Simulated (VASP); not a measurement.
# GaNi: cell size against the level of theory, part 2 of 3

Aim: relax GaNi at several levels and hold each cell against experiment. The start is a cell from a database of measured crystal structures.

VASP 6.6.1, plane waves and PAW; the level of theory is named at each step.

Still holding for the runs below: The k-mesh is coarse for a metal.

So far. Step 2 (Relaxation with PBEsol): It ends with forces that vanish by symmetry and a pressure of 0.07 GPa. The volume lies -1.2 % from that of the database's start, which holds the thermal and zero-point expansion of its experiment. The conventional cell has a = 2.874 Å.

The database entry behind the starting cell differs from later determinations by our own check (about 0.2 % long), so it need not match the best structure at ambient conditions.

### Step 3. Relaxation with LDA

This step: LDA, spin-polarised from a ferromagnetic start (one magnetic atom a cell); plane waves and PAW (Ga_d, Ni) (VASP 6.6.1).

LDA, the lowest rung, knows the local density alone.

Input file INCAR:

```
SYSTEM = GaNi
PREC = Accurate
ENCUT = 520
EDIFF = 1E-06
NELM = 100
ISMEAR = -1
SIGMA = 0.05
LREAL = .FALSE.
ALGO = Normal
GGA = CA
NBANDS = 19
ISPIN = 2
MAGMOM = 0 1
LASPH = .TRUE.
LMAXMIX = 4
LORBIT = 11
LWAVE = .FALSE.
LCHARG = .FALSE.
KPAR = 2
IBRION = 2
NSW = 60
ISIF = 3
EDIFFG = -0.01
```

Input file POSCAR:

```
GaNi
1.0
    2.8860000000      0.0000000000      0.0000000000
    0.0000000000      2.8860000000      0.0000000000
    0.0000000000      0.0000000000      2.8860000000
Ga Ni
1 1
Direct
    0.0000000000      0.0000000000      0.0000000000
    0.5000000000      0.5000000000      0.5000000000
```

Input file KPOINTS:

```
Automatic mesh
0
Gamma
7 7 7
0 0 0
```

Potentials, in the order of the species: Ga_d and Ni (PBE family, release 64).

Command:

```console
$ mpirun -np 2 vasp_std
```

The program printed:

```text
[banner, memory and clock lines left out]
running    2 mpi-ranks, on    1 nodes
 distrk:  each k-point on    1 cores,    2 groups
 distr:  one band on    1 cores,    1 groups

 POSCAR found type information on POSCAR GaNi
 POSCAR found :  2 types and       2 ions
 [... a notice as in an earlier step ...]

 LDA part: xc-table for (Slater(with rela. corr.)+CA(PZ))
 , standard interpolation
 POSCAR, INCAR and KPOINTS ok, starting setup
 FFT: planning ... GRIDC
 FFT: planning ... GRID_SOFT
 FFT: planning ... GRID
 WAVECAR not read
 entering main loop
       N       E                     dE             d eps       ncg     rms          rms(c)
DAV:   1     0.979624874197E+02    0.97962E+02   -0.11377E+04  1720   0.221E+03
DAV:   2    -0.591058307611E+01   -0.10387E+03   -0.99671E+02  1545   0.313E+02
DAV:   3    -0.120916973184E+02   -0.61811E+01   -0.61163E+01  1698   0.751E+01
DAV:   4    -0.121715811069E+02   -0.79884E-01   -0.79824E-01  1733   0.857E+00
DAV:   5    -0.121738204197E+02   -0.22393E-02   -0.22391E-02  1865   0.134E+00    0.110E+01
DAV:   6    -0.133981622906E+02   -0.12243E+01   -0.23577E+01  1682   0.624E+01    0.129E+01
DAV:   7    -0.111289271949E+02    0.22692E+01   -0.66645E+00  1705   0.434E+01    0.141E+00
DAV:   8    -0.111215317265E+02    0.73955E-02   -0.24638E-01  2206   0.535E+00    0.101E+00
DAV:   9    -0.111088810628E+02    0.12651E-01   -0.34675E-02  1862   0.237E+00    0.334E-01
DAV:  10    -0.111084270900E+02    0.45397E-03   -0.11906E-03  2252   0.413E-01    0.990E-02
DAV:  11    -0.111082676687E+02    0.15942E-03   -0.15503E-04  2025   0.171E-01    0.360E-02
DAV:  12    -0.111082666233E+02    0.10454E-05   -0.16046E-05  2189   0.587E-02    0.204E-02
DAV:  13    -0.111082662993E+02    0.32403E-06   -0.46723E-06  1721   0.296E-02
   1 F= -.11108266E+02 E0= -.11104685E+02  d E =-.111083E+02  mag=    -0.0002
 curvature:   0.00 expect dE= 0.000E+00 dE for cont linesearch  0.000E+00
 trial: gam= 0.00000 g(F)=  0.000E+00 g(S)=  0.889E-01 ort = 0.000E+00 (trialstep = 0.100E+01)
 search vector abs. value=  0.889E-01
 bond charge predicted
       N       E                     dE             d eps       ncg     rms          rms(c)
DAV:   1    -0.134919400002E+02   -0.23837E+01   -0.22822E+01  1616   0.767E+01    0.127E+01
DAV:   2    -0.133405635154E+02    0.15138E+00   -0.24787E+01  1680   0.722E+01    0.109E+01
DAV:   3    -0.112678050680E+02    0.20728E+01   -0.72405E+00  1686   0.485E+01    0.269E+00
DAV:   4    -0.111421152656E+02    0.12569E+00   -0.19357E-01  1879   0.506E+00    0.118E+00
DAV:   5    -0.111153068943E+02    0.26808E-01   -0.38371E-02  2025   0.282E+00    0.346E-01
DAV:   6    -0.111145477147E+02    0.75918E-03   -0.29411E-03  2147   0.678E-01    0.155E-01
DAV:   7    -0.111144013808E+02    0.14633E-03   -0.36681E-04  2388   0.291E-01    0.363E-02
DAV:   8    -0.111144006336E+02    0.74713E-06   -0.37459E-05  2435   0.706E-02    0.988E-03
DAV:   9    -0.111144002577E+02    0.37598E-06   -0.72641E-07  1064   0.113E-02
   2 F= -.11114400E+02 E0= -.11110903E+02  d E =-.613396E-02  mag=    -0.0000
 trial-energy change:   -0.006134  1 .order   -0.002418   -0.088923    0.084087
 step:   0.5459(harm=  0.5140)  dis= 0.00000  next Energy=   -11.133143 (dE=-0.249E-01)
 bond charge predicted
       N       E                     dE             d eps       ncg     rms          rms(c)
DAV:   1    -0.116115552314E+02   -0.49715E+00   -0.48382E+00  1586   0.398E+01    0.537E+00
DAV:   2    -0.115665296404E+02    0.45026E-01   -0.44563E+00  1712   0.300E+01    0.493E+00
DAV:   3    -0.111782680976E+02    0.38826E+00   -0.19480E+00  1670   0.192E+01    0.156E+00
DAV:   4    -0.111380280397E+02    0.40240E-01   -0.63371E-02  2079   0.379E+00    0.321E-01
DAV:   5    -0.111341715407E+02    0.38565E-02   -0.41772E-03  1976   0.908E-01    0.554E-02
DAV:   6    -0.111340917215E+02    0.79819E-04   -0.16898E-04  1937   0.148E-01    0.203E-02
DAV:   7    -0.111340933835E+02   -0.16620E-05   -0.23232E-06  2060   0.149E-02    0.972E-03
DAV:   8    -0.111340930534E+02    0.33015E-06   -0.25374E-06  1164   0.243E-02
   3 F= -.11134093E+02 E0= -.11130569E+02  d E =-.258268E-01  mag=     0.0000
 curvature:  -0.26 expect dE=-0.284E-07 dE for cont linesearch -0.284E-07
 trial: gam= 0.00000 g(F)=  0.225E-65 g(S)=  0.111E-06 ort =-0.993E-04 (trialstep = 0.909E+00)
 search vector abs. value=  0.111E-06
 reached required accuracy - stopping structural energy minimisation
```

It took 8.2 s on 2 MPI ranks of Intel Xeon 6975P-C (Granite Rapids), shared host; peak memory 0.27 GiB; 16 s of CPU time.

From OUTCAR (step 3):

```text
The static configuration has the point symmetry O_h .

 Found     20 irreducible k-points:

   NELECT =      23.0000    total number of electrons

 E-fermi :   9.9025

 spin component 1
 k-point     1 :       0.0000    0.0000    0.0000
  band No.  band energies     occupation
    ...
      7       6.6123      1.00000
      8       6.6123      1.00000
      9       8.1936      1.00000
     10       8.1936      1.00000
     11       8.1936      1.00000
     12      14.7284      0.00000
     13      14.7284      0.00000
     14      14.7284      0.00000
     15      20.6860      0.00000
     16      20.6860      0.00000
    ...

 k-point     2 :       0.1429    0.0000    0.0000
  band No.  band energies     occupation
    ...
      7       6.5312      1.00000
      8       6.6455      1.00000
      9       7.9869      1.00000
     10       7.9869      1.00000
     11       8.1931      1.00000
     12      12.3474      0.00000
     13      15.3758      0.00000
     14      15.3758      0.00000
     15      20.7996      0.00000
     16      21.5072      0.00000
    ...

 k-point     3 :       0.2857    0.0000    0.0000
  band No.  band energies     occupation
    ...
      8       6.7221      1.00000
      9       7.5920      1.00000
     10       7.5920      1.00000
     11       8.1922      1.00000
     12       9.7458      0.95825
     13      17.0862      0.00000
     14      17.0862      0.00000
     15      21.1347      0.00000
     16      22.0873      0.00000
     17      26.6045      0.00000
    ...

 k-point     4 :       0.4286    0.0000    0.0000
  band No.  band energies     occupation
    ...
      8       6.7855      1.00000
      9       7.3228      1.00000
     10       7.3228      1.00000
     11       8.1914      1.00000
     12       9.0741      1.00000
     13      19.4352      0.00000
     14      19.4352      0.00000
     15      21.5611      0.00000
     16      23.1078      0.00000
     17      23.1159      0.00000
    ...

  Total        0.0012377      0.0012377      0.0012377      0.0000000      0.0000000     -0.0000000
  in kB        0.0862187      0.0862187      0.0862187      0.0000000      0.0000000     -0.0000000
  external PRESSURE =       0.0862187 kB  Pullay stress =       0.0000000 kB

  energy-cutoff  :      520.00
  volume of cell :       23.00
      direct lattice vectors                 reciprocal lattice vectors
     2.843871675  0.000000000  0.000000000     0.351633306  0.000000000 -0.000000000
     0.000000000  2.843871675  0.000000000    -0.000000000  0.351633306  0.000000000
     0.000000000 -0.000000000  2.843871675    -0.000000000 -0.000000000  0.351633306

 POSITION                                       TOTAL-FORCE (eV/Angst)
 -----------------------------------------------------------------------------------
      0.00000      0.00000      0.00000        -0.000000      0.000000      0.000000
      1.42194      1.42194      1.42194         0.000000     -0.000000      0.000000
 -----------------------------------------------------------------------------------
    total drift:                                0.000000      0.000000     -0.000000

  FREE ENERGIE OF THE ION-ELECTRON SYSTEM (eV)
  ---------------------------------------------------
  free  energy   TOTEN  =       -11.1340930534 eV

  energy  without entropy=      -11.1270450774  energy(sigma->0) =      -11.13056907

 total charge
# of ion       s       p       d       tot
------------------------------------------
    1        0.850   0.906  10.058  11.813
    2        0.456   0.515   8.550   9.521
--------------------------------------------------
tot          1.306   1.421  18.607  21.334

 magnetization (x)
# of ion       s       p       d       tot
------------------------------------------
    1        0.000   0.000   0.000   0.000
    2        0.000   0.000   0.000   0.000
--------------------------------------------------
tot          0.000   0.000   0.000   0.000

[... 8 parts as in an earlier step ...]

[... 4 further parts left out ...]
```

CONTCAR:

```
GaNi
   1.00000000000000
     2.8438716746962656    0.0000000000000000    0.0000000000000000
     0.0000000000000000    2.8438716746962656    0.0000000000000000
     0.0000000000000000   -0.0000000000000000    2.8438716746962656
  Ga              Ni
     1     1
Direct
     0.0000000000000000    0.0000000000000000    0.0000000000000000
     0.5000000000000000    0.5000000000000000    0.5000000000000000
```

The PAW data sets were made with PBE, though LDA sets exist; this is a small mismatch.

The steps of the relaxation:

```csv
step,energy less that of the first step (eV),largest force (eV/Å),pressure (GPa),volume (Å³)
1,0.0000,0.0000,-7.39,24.04
2,-0.0061,0.0000,7.58,22.16
3,-0.0258,0.0000,0.01,23.00
```

| conventional cell, symmetrised | before | after | change |
| --- | --- | --- | --- |
| a (Å) | 2.886 | 2.844 | -1.5 % |
| b (Å) | 2.886 | 2.844 | -1.5 % |
| c (Å) | 2.886 | 2.844 | -1.5 % |
| volume (Å³/atom) | 12.02 | 11.50 | -4.3 % |

The relaxed structure:

```
Ga Ni
1.0
     2.84387    0.00000    0.00000
     0.00000    2.84387    0.00000
     0.00000    0.00000    2.84387
Ga Ni
1 1
Direct
  0.00000 0.00000 0.00000
  0.50000 0.50000 0.50000
```

This step gave:

| Quantity | Value |
| --- | --- |
| free energy (TOTEN) | -11.13 eV |
| energy at zero smearing | -11.13 eV |
| Fermi energy | 9.902 eV |
| pressure | 0.008622 GPa |
| SCF cycles over all ionic steps | 30 |

It ends at 11.50 Å³/atom, -4.3 % from the start, with 0.01 GPa left. The conventional cell has a = 2.844 Å.

### Step 4. Relaxation with PBE

This step: PBE, spin-polarised from a ferromagnetic start (one magnetic atom a cell); plane waves and PAW (Ga_d, Ni) (VASP 6.6.1).

PBE, the usual starting point, adds the gradient of the density.

Edit INCAR of step 3 so:

```diff
@@ -9,3 +9,3 @@
 ALGO = Normal
-GGA = CA
+GGA = PE
 NBANDS = 19
```

POSCAR is that of step 3.

KPOINTS is that of step 3.

Command:

```console
$ mpirun -np 2 vasp_std
```

The program printed:

```text
[banner, memory and clock lines left out]
running    2 mpi-ranks, on    1 nodes
[...]
LDA part: xc-table for (Slater+PW92), standard interpolation
 POSCAR, INCAR and KPOINTS ok, starting setup
[...]
entering main loop
       N       E                     dE             d eps       ncg     rms          rms(c)
DAV:   1     0.100500236285E+03    0.10050E+03   -0.11383E+04  1712   0.222E+03
DAV:   2    -0.360739467607E+01   -0.10411E+03   -0.99846E+02  1545   0.315E+02
DAV:   3    -0.979082622124E+01   -0.61834E+01   -0.61186E+01  1690   0.748E+01
DAV:   4    -0.986940191061E+01   -0.78576E-01   -0.78522E-01  1772   0.849E+00
[...]
DAV:  11    -0.910058781947E+01    0.63524E-04   -0.20754E-04  2254   0.186E-01    0.369E-02
DAV:  12    -0.910058988944E+01   -0.20700E-05   -0.20213E-05  2234   0.673E-02    0.190E-02
DAV:  13    -0.910059062507E+01   -0.73563E-06   -0.39796E-06  1658   0.263E-02
   1 F= -.91005906E+01 E0= -.90970640E+01  d E =-.910059E+01  mag=     0.0000
[...]
DAV:   9    -0.910519792907E+01   -0.69367E-07   -0.36953E-07   902   0.511E-03
   2 F= -.91051979E+01 E0= -.91014557E+01  d E =-.460730E-02  mag=     0.0000
 trial-energy change:   -0.004607  1 .order   -0.007504   -0.058802    0.043793
 step:   0.5310(harm=  0.5731)  dis= 0.00000  next Energy=    -9.115767 (dE=-0.152E-01)
[...]
N       E                     dE             d eps       ncg     rms          rms(c)
DAV:   1    -0.945299643885E+01   -0.34780E+00   -0.32779E+00  1610   0.291E+01    0.479E+00
DAV:   2    -0.954776871178E+01   -0.94772E-01   -0.41536E+00  1688   0.273E+01    0.514E+00
DAV:   3    -0.913832354471E+01    0.40945E+00   -0.15290E+00  1692   0.184E+01    0.105E+00
DAV:   4    -0.911820374167E+01    0.20120E-01   -0.31523E-02  2064   0.224E+00    0.332E-01
DAV:   5    -0.911548937817E+01    0.27144E-02   -0.45114E-03  2101   0.101E+00    0.886E-02
DAV:   6    -0.911540851799E+01    0.80860E-04   -0.28775E-04  2073   0.217E-01    0.435E-02
DAV:   7    -0.911539324163E+01    0.15276E-04   -0.38905E-05  2327   0.907E-02    0.717E-03
DAV:   8    -0.911539247817E+01    0.76346E-06   -0.23667E-06  1359   0.173E-02
   3 F= -.91153925E+01 E0= -.91117937E+01  d E =-.148019E-01  mag=    -0.0000
[...]
reached required accuracy - stopping structural energy minimisation
```

Wall time 13 s (2 MPI ranks); peak memory 0.29 GiB; 25 s of CPU time.

Parts of OUTCAR (step 4):

```text
  Total       -0.0074993     -0.0074993     -0.0074993      0.0000000      0.0000000     -0.0000000
  in kB       -0.4829301     -0.4829301     -0.4829301      0.0000000      0.0000000     -0.0000000
  external PRESSURE =      -0.4829301 kB  Pullay stress =       0.0000000 kB

 POSITION                                       TOTAL-FORCE (eV/Angst)
 -----------------------------------------------------------------------------------
      0.00000      0.00000      0.00000         0.000000      0.000000      0.000000
      1.45966      1.45966      1.45966        -0.000000     -0.000000      0.000000
 -----------------------------------------------------------------------------------
    total drift:                                0.000000      0.000000     -0.000000

  FREE ENERGIE OF THE ION-ELECTRON SYSTEM (eV)
  ---------------------------------------------------
  free  energy   TOTEN  =        -9.1153924782 eV

  energy  without entropy=       -9.1081949936  energy(sigma->0) =       -9.11179374

 magnetization (x)
# of ion       s       p       d       tot
------------------------------------------
    1        0.000   0.000  -0.000   0.000
    2       -0.000  -0.000  -0.000  -0.000
--------------------------------------------------
tot          0.000   0.000  -0.000  -0.000

[... 2 parts as in an earlier step ...]

[... 2 further parts left out ...]
[key lines of the parts left out:]
E-fermi :   9.2016
```

Relaxation path:

| step | energy less that of the first step (eV) | largest force (eV/Å) | pressure (GPa) | volume (Å³) |
| --- | --- | --- | --- | --- |
| 1 | 0.0000 | 0.0000 | 6.01 | 24.04 |
| 2 | -0.0046 | 0.0000 | -4.20 | 25.64 |
| 3 | -0.0148 | 0.0000 | -0.05 | 24.88 |

```
conventional cell, symmetrised  before  after  change
                         a (Å)   2.886  2.919  +1.2 %
                         b (Å)   2.886  2.919  +1.2 %
                         c (Å)   2.886  2.919  +1.2 %
              volume (Å³/atom)   12.02  12.44  +3.5 %
```

The relaxed structure:

```
Ga Ni
1.0
     2.91932    0.00000    0.00000
     0.00000    2.91932    0.00000
     0.00000    0.00000    2.91932
Ga Ni
1 1
Direct
  0.00000 0.00000 0.00000
  0.50000 0.50000 0.50000
```

It ends at 12.44 Å³/atom, +3.5 % from the start, with -0.05 GPa left. The conventional cell has a = 2.919 Å.

### Step 5. Relaxation with r2SCAN

This step: r2SCAN, spin-polarised from a ferromagnetic start (one magnetic atom a cell); plane waves and PAW (Ga_d, Ni) (VASP 6.6.1).

r2SCAN adds the kinetic-energy density, costs more than a GGA and is run with LASPH.

Edit INCAR of step 4 so:

```diff
@@ -9,3 +9,4 @@
 ALGO = Normal
-GGA = PE
+METAGGA = R2SCAN
+LASPH = .TRUE.
 NBANDS = 19
@@ -13,3 +14,2 @@
 MAGMOM = 0 1
-LASPH = .TRUE.
 LMAXMIX = 4
```

POSCAR is that of step 4.

KPOINTS is that of step 4.

Command:

```console
$ mpirun -np 2 vasp_std
```

The program printed:

```text
[banner, memory and clock lines left out]
running    2 mpi-ranks, on    1 nodes
[...]
[... a notice as in an earlier step ...]

 LDA part: xc-table for (None), standard interpolation
 POSCAR, INCAR and KPOINTS ok, starting setup
[...]
entering main loop
       N       E                     dE             d eps       ncg     rms          rms(c)
DAV:   1     0.861210110798E+02    0.86121E+02   -0.11719E+04  1712   0.229E+03
DAV:   2    -0.206652239279E+02   -0.10679E+03   -0.10242E+03  1545   0.324E+02
DAV:   3    -0.272471247898E+02   -0.65819E+01   -0.65165E+01  1698   0.786E+01
DAV:   4    -0.273326839171E+02   -0.85559E-01   -0.85497E-01  1768   0.896E+00
[...]
DAV:  14    -0.241531698479E+02    0.65716E-05   -0.80595E-06  1846   0.374E-02    0.600E-03
DAV:  15    -0.241531683335E+02    0.15145E-05   -0.10756E-06   947   0.112E-02    0.880E-04
DAV:  16    -0.241531678262E+02    0.50728E-06   -0.15883E-07   856   0.383E-03
   1 F= -.24153168E+02 E0= -.24149756E+02  d E =-.241532E+02  mag=     0.0000
[...]
DAV:   9    -0.241534501159E+02    0.29920E-06   -0.27187E-08   838   0.185E-03
   2 F= -.24153450E+02 E0= -.24150053E+02  d E =-.282290E-03  mag=    -0.0000
 trial-energy change:   -0.000282  1 .order   -0.000159   -0.002395    0.002077
 step:   0.5759(harm=  0.5356)  dis= 0.00000  next Energy=   -24.153881 (dE=-0.713E-03)
[...]
N       E                     dE             d eps       ncg     rms          rms(c)
DAV:   1    -0.241648816481E+02   -0.11431E-01   -0.10764E-01  1568   0.569E+00    0.832E-01
DAV:   2    -0.241645217730E+02    0.35988E-03   -0.10713E-01  1718   0.456E+00    0.773E-01
DAV:   3    -0.241546783064E+02    0.98435E-02   -0.41556E-02  1688   0.296E+00    0.213E-01
DAV:   4    -0.241539348227E+02    0.74348E-03   -0.11170E-03  2088   0.510E-01    0.391E-02
DAV:   5    -0.241538751193E+02    0.59703E-04   -0.91216E-05  2074   0.141E-01    0.849E-03
DAV:   6    -0.241538783005E+02   -0.31812E-05   -0.34552E-06  1918   0.235E-02    0.400E-03
DAV:   7    -0.241538833476E+02   -0.50471E-05   -0.25041E-07   817   0.796E-03    0.171E-04
DAV:   8    -0.241538834251E+02   -0.77481E-07   -0.40683E-08   787   0.188E-03
   3 F= -.24153883E+02 E0= -.24150480E+02  d E =-.715599E-03  mag=     0.0000
[...]
reached required accuracy - stopping structural energy minimisation
```

Elapsed: 34 s, on 2 MPI ranks; peak memory 0.31 GiB.

Parts of OUTCAR (step 5):

```text
  Total        0.0158921      0.0158921      0.0158921     -0.0000000      0.0000000     -0.0000000
  in kB        1.0673364      1.0673364      1.0673364     -0.0000000      0.0000000     -0.0000000
  external PRESSURE =       1.0673364 kB  Pullay stress =       0.0000000 kB

 POSITION                                       TOTAL-FORCE (eV/Angst)
 -----------------------------------------------------------------------------------
      0.00000      0.00000      0.00000         0.000000      0.000000      0.000000
      1.43935      1.43935      1.43935        -0.000000     -0.000000      0.000000
 -----------------------------------------------------------------------------------
    total drift:                                0.000000      0.000000     -0.000000

  FREE ENERGIE OF THE ION-ELECTRON SYSTEM (eV)
  ---------------------------------------------------
  free  energy   TOTEN  =       -24.1538834251 eV

  energy  without entropy=      -24.1470769441  energy(sigma->0) =      -24.15048018

 magnetization (x)
# of ion       s       p       d       tot
------------------------------------------
    1       -0.000  -0.000  -0.000  -0.000
    2        0.000   0.000   0.000   0.000
--------------------------------------------------
tot          0.000   0.000   0.000   0.000

[... 2 parts as in an earlier step ...]

[... 2 further parts left out ...]
[key lines of the parts left out:]
E-fermi :   9.6200
```

(Part 2 of 3 ends here.)

[Lines on the potential files, build, host, timing and source positions are cut from VASP's logs without a mark.]

[Logs are printed without paths, hosts, clocks, repeated set-up lines and the standing remarks that a program may print on its own settings, such as how far it seeks lower states.]

[Hosts, paths, dates, database ids (printed as entryN), source tags and the programs' standing remarks are cut or masked in the printed files.]

[A measured line is paired with the nearest computed mode of its activity, which favours agreement.]

[In band tables of VASP the shares of atoms and orbitals are scaled to a sum of 1 inside the atoms' spheres.]
